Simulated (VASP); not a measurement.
Question: What does PBEsol GGA, VASP's PBE PAW potentials (set 64) (VASP 6.6.1) give for TiAl (L1_0)?

Answer: 
```
Property                                                                                                Value
----------------------------------  -------------------------------------------------------------------------
space group                                                                                      P4/mmm (123)
cell                                a = 2.798 Å, b = 2.798 Å, c = 4.024 Å, α = 90.00°, β = 90.00°, γ = 90.00°
volume per atom                                                                                15.75 Å^3/atom
band gap (over mesh and band path)                                   none (metal, semimetal or under 0.01 eV)
Hill bulk modulus                                                                                     121 GPa
Hill shear modulus                                                                                   74.4 GPa
Poisson's ratio                                                                                         0.246
band gap with spin-orbit coupling                                                             none (metallic)
density                                                                                            3.95 g/cm³
optical Γ-point spectrum                                                                   274 (×2), 318 cm⁻¹
C11                                                                                                   211 GPa
C12                                                                                                  65.0 GPa
C13                                                                                                  89.6 GPa
C33                                                                                                   182 GPa
C44                                                                                                   122 GPa
C66                                                                                                  43.2 GPa
```
Measured: c 4.077 Å (computed value off by -1.3 %), as given by Rajendra R. Zope et al., Physical review. B, Condensed matter (2003), arXiv:cond-mat/0306298. The calculation is for a static lattice, while the measured c holds thermal and zero-point effects, which are part of the difference. Finite-difference elastic constants of metals are sensitive to mesh and smearing; shear constants can be off by tens of GPa.

The compound is TiAl in the L1_0 structure. It was relaxed first. Symmetry was kept, so distortions that lower it aren't found. The electron count is odd and the run is not spin-polarised, which forces a metal.
